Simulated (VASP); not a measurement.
# Ta2O5 (P1) in VASP: further runs, part 2 of 2

VASP 6.6.1. The steps go on from the part before.

**3. Single point, PBEsol (atom 5 (O) moved +0.017 Å towards its neighbour atom 1 (Ta) at 2.147 Å)**

Input file INCAR:

```
SYSTEM = Ta2O5
PREC = Accurate
ENCUT = 520
EDIFF = 1E-6
ISMEAR = 0
SIGMA = 0.05
LREAL = .FALSE.
LASPH = .TRUE.
NELM = 100
ALGO = Normal
ISIF = 2
LWAVE = .FALSE.
LCHARG = .FALSE.
GGA = PS
NBANDS = 35
```

Input file KPOINTS:

```
Automatic mesh
0
G
  8 8 6
  0 0 0
```

Input file POSCAR:

```
Ta2O5
1.0
    2.9621467559     -2.5380406594      0.0166874682
    2.9621467559      2.5380406594      0.0166874682
   -2.6788125954      0.0000000000      5.0872750641
Ta O
2 5
Direct
    0.2312115468      0.1509661098      0.2922341406
    0.8490338902      0.7687884532      0.7077658594
    0.6331897694      0.2241584648      0.6514832749
    0.2412721201      0.1119475761      0.9563142977
    0.2720772923      0.7231161459      0.4983836139
    0.8880524239      0.7587278799      0.0436857023
    0.7758415352      0.3668102306      0.3485167251
```

Potentials or basis: VASP PAW PBE potentials, release 64 (Ta_pv, O).

Run with:

```console
> cat potpaw_PBE.64/Ta_pv/POTCAR potpaw_PBE.64/O/POTCAR > POTCAR
> mpirun -np 1 vasp_std > vasp.out
```

OUTCAR:

```text
SYSTEM = Ta2O5
   PREC = Accurate
   ENCUT = 520
   EDIFF = 1E-6
   ISMEAR = 0
   LREAL = .FALSE.
   LASPH = .TRUE.
   NELM = 100
   ISIF = 2
   GGA = PS

 ion  position               nearest neighbor table
   1  0.231  0.151  0.292-   4 1.90   7 1.93   6 1.98   3 2.06   5 2.13   7 2.28   5 2.32   2 3.07
                             2 3.32   2 3.33   2 3.33
   2  0.849  0.769  0.708-   6 1.90   3 1.93   4 1.98   7 2.06   5 2.15   3 2.28   5 2.31   1 3.07
                             1 3.32   1 3.33   1 3.33
   3  0.633  0.224  0.651-   2 1.93   1 2.06   2 2.28
[... 1129 lines left out ...]
  Total        0.5788836      0.6037456      0.9547308      0.0072956     -0.0689914      0.0346994
  in kB       12.0891306     12.6083369     19.9381442      0.1523569     -1.4407834      0.7246456
  external PRESSURE =      14.8785372 kB  Pullay stress =       0.0000000 kB

 VOLUME and BASIS-vectors are now :
 -----------------------------------------------------------------------------
  energy-cutoff  :      520.00
  volume of cell :       76.72
      direct lattice vectors                 reciprocal lattice vectors
     2.962146756 -2.538040659  0.016687468     0.168297248 -0.197002360  0.088620486
     2.962146756  2.538040659  0.016687468     0.168297248  0.197002360  0.088620486
    -2.678812595  0.000000000  5.087275064    -0.001104110  0.000000000  0.195987495

 POSITION                                       TOTAL-FORCE (eV/Angst)
 -----------------------------------------------------------------------------------
      0.34923     -0.20367      1.49305         0.001982     -0.155634      0.085630
      2.89626     -0.20367      3.62760        -0.030465     -0.096166     -0.128781
      0.79439     -1.03814      3.32858        -0.054557      0.009365      0.016840
     -1.51550     -0.32823      4.87093         0.163831     -0.018513     -0.131244
      1.61283      1.14475      2.55202         0.188758      0.181902      0.143023
      4.76098     -0.32823      0.24972        -0.163342      0.006290      0.060021
      2.45109     -1.03814      1.79207        -0.106207      0.072756     -0.045489
 -----------------------------------------------------------------------------------
    total drift:                                0.000233     -0.000925      0.000199

  FREE ENERGIE OF THE ION-ELECTRON SYSTEM (eV)
  ---------------------------------------------------
  free  energy   TOTEN  =       -68.6065209479 eV

  energy  without entropy=      -68.6065209479  energy(sigma->0) =      -68.60652095
```

OSZICAR:

```text
N       E                     dE             d eps       ncg     rms          rms(c)
DAV:   1     0.464649870357E+03    0.46465E+03   -0.29565E+04 13720   0.153E+03
DAV:   2    -0.496431362442E+02   -0.51429E+03   -0.49525E+03 16534   0.432E+02
DAV:   3    -0.822214041208E+02   -0.32578E+02   -0.32383E+02 15385   0.110E+02
DAV:   4    -0.826574739246E+02   -0.43607E+00   -0.43487E+00 17617   0.135E+01
DAV:   5    -0.826631112196E+02   -0.56373E-02   -0.56343E-02 16397   0.147E+00    0.467E+01
DAV:   6    -0.692572582810E+02    0.13406E+02   -0.61334E+01 15093   0.494E+01    0.169E+01
DAV:   7    -0.687792467916E+02    0.47801E+00   -0.45915E+00 15546   0.129E+01    0.127E+01
DAV:   8    -0.686403388891E+02    0.13891E+00   -0.69388E-01 15831   0.676E+00    0.341E+00
DAV:   9    -0.686083188712E+02    0.32020E-01   -0.65909E-02 16166   0.212E+00    0.656E-01
DAV:  10    -0.686063709986E+02    0.19479E-02   -0.10600E-02 16701   0.675E-01    0.185E-01
DAV:  11    -0.686065044982E+02   -0.13350E-03   -0.12998E-03 16527   0.257E-01    0.572E-02
DAV:  12    -0.686065117975E+02   -0.72993E-05   -0.17661E-04 18808   0.112E-01    0.336E-02
DAV:  13    -0.686065186805E+02   -0.68830E-05   -0.29997E-05 15667   0.324E-02    0.954E-03
DAV:  14    -0.686065207132E+02   -0.20327E-05   -0.73531E-06 16400   0.184E-02    0.268E-03
DAV:  15    -0.686065209479E+02   -0.23468E-06   -0.53640E-07  9091   0.552E-03
   1 F= -.68606521E+02 E0= -.68606521E+02  d E =-.106505E-14
```

stdout:

```text
POSCAR found type information on POSCAR TaO
 POSCAR found :  2 types and       7 ions
 scaLAPACK will be used
 -----------------------------------------------------------------------------
|                                                                             |
|                                                                             |
|     You enforced a specific xc type in the INCAR file but a different       |
|     I HOPE YOU KNOW WHAT YOU ARE DOING!                                     |
|                                                                             |
 -----------------------------------------------------------------------------

 LDA part: xc-table for (Slater+PW92), standard interpolation
 POSCAR, INCAR and KPOINTS ok, starting setup
 FFT: planning ... GRIDC
 FFT: planning ... GRID_SOFT
 FFT: planning ... GRID
 WAVECAR not read
 entering main loop
```

Run time: 9 min. Hardware: 1 thread of Intel Xeon Platinum 8375C at 2.90GHz (Ice Lake), shared host; peak memory 0.49 GiB.

What came out:

```
Free energy            : -68.6065 eV
Pressure               : 1.5 GPa
Largest force          : 0.299 eV/Å
Band gap on the k mesh : 2.37 eV (least direct gap 2.85 eV)
```

Forces in eV/Å, atoms in the order of the input:
```
Ta   0.002 -0.156  0.086
Ta  -0.030 -0.096 -0.129
O   -0.055  0.009  0.017
O    0.164 -0.019 -0.131
O    0.189  0.182  0.143
O   -0.163  0.006  0.060
O   -0.106  0.073 -0.045
```

Stress tensor (GPa, compression positive):
```
 1.21  0.02  0.07
 0.02  1.26 -0.14
 0.07 -0.14  1.99
```

Levels at points of the mesh, in eV from the valence-band top:
```tsv
k point	band 24	band 25	band 26	band 27	band 28	band 29
(0.00, 0.00, 0.00)	-1.46	-1.01	0.00	3.47	3.85	4.11
(0.50, 0.00, 0.00)	-0.91	-0.74	-0.57	2.37	3.82	4.20
(0.00, 0.50, 0.00)	-0.90	-0.74	-0.58	2.37	3.81	4.23
(0.50, 0.50, 0.00)	-1.03	-0.24	-0.13	2.84	3.02	3.99
(0.00, 0.00, 0.50)	-1.16	-0.83	-0.69	4.02	4.06	4.15
(0.50, 0.00, 0.50)	-1.23	-1.07	-0.49	3.31	3.72	4.23
(0.00, 0.50, 0.50)	-1.22	-1.05	-0.49	3.29	3.73	4.23
(0.50, 0.50, 0.50)	-0.87	-0.58	-0.03	2.82	3.35	3.61
```

Caveat: the cell differs from its parent crystal (atom 5 (O) moved +0.017 Å towards its neighbour atom 1 (Ta) at 2.147 Å); the PAW data sets were made with another functional, which shifts forces and pressure a little; spin-orbit coupling is left out, which moves the levels of the heavy elements.
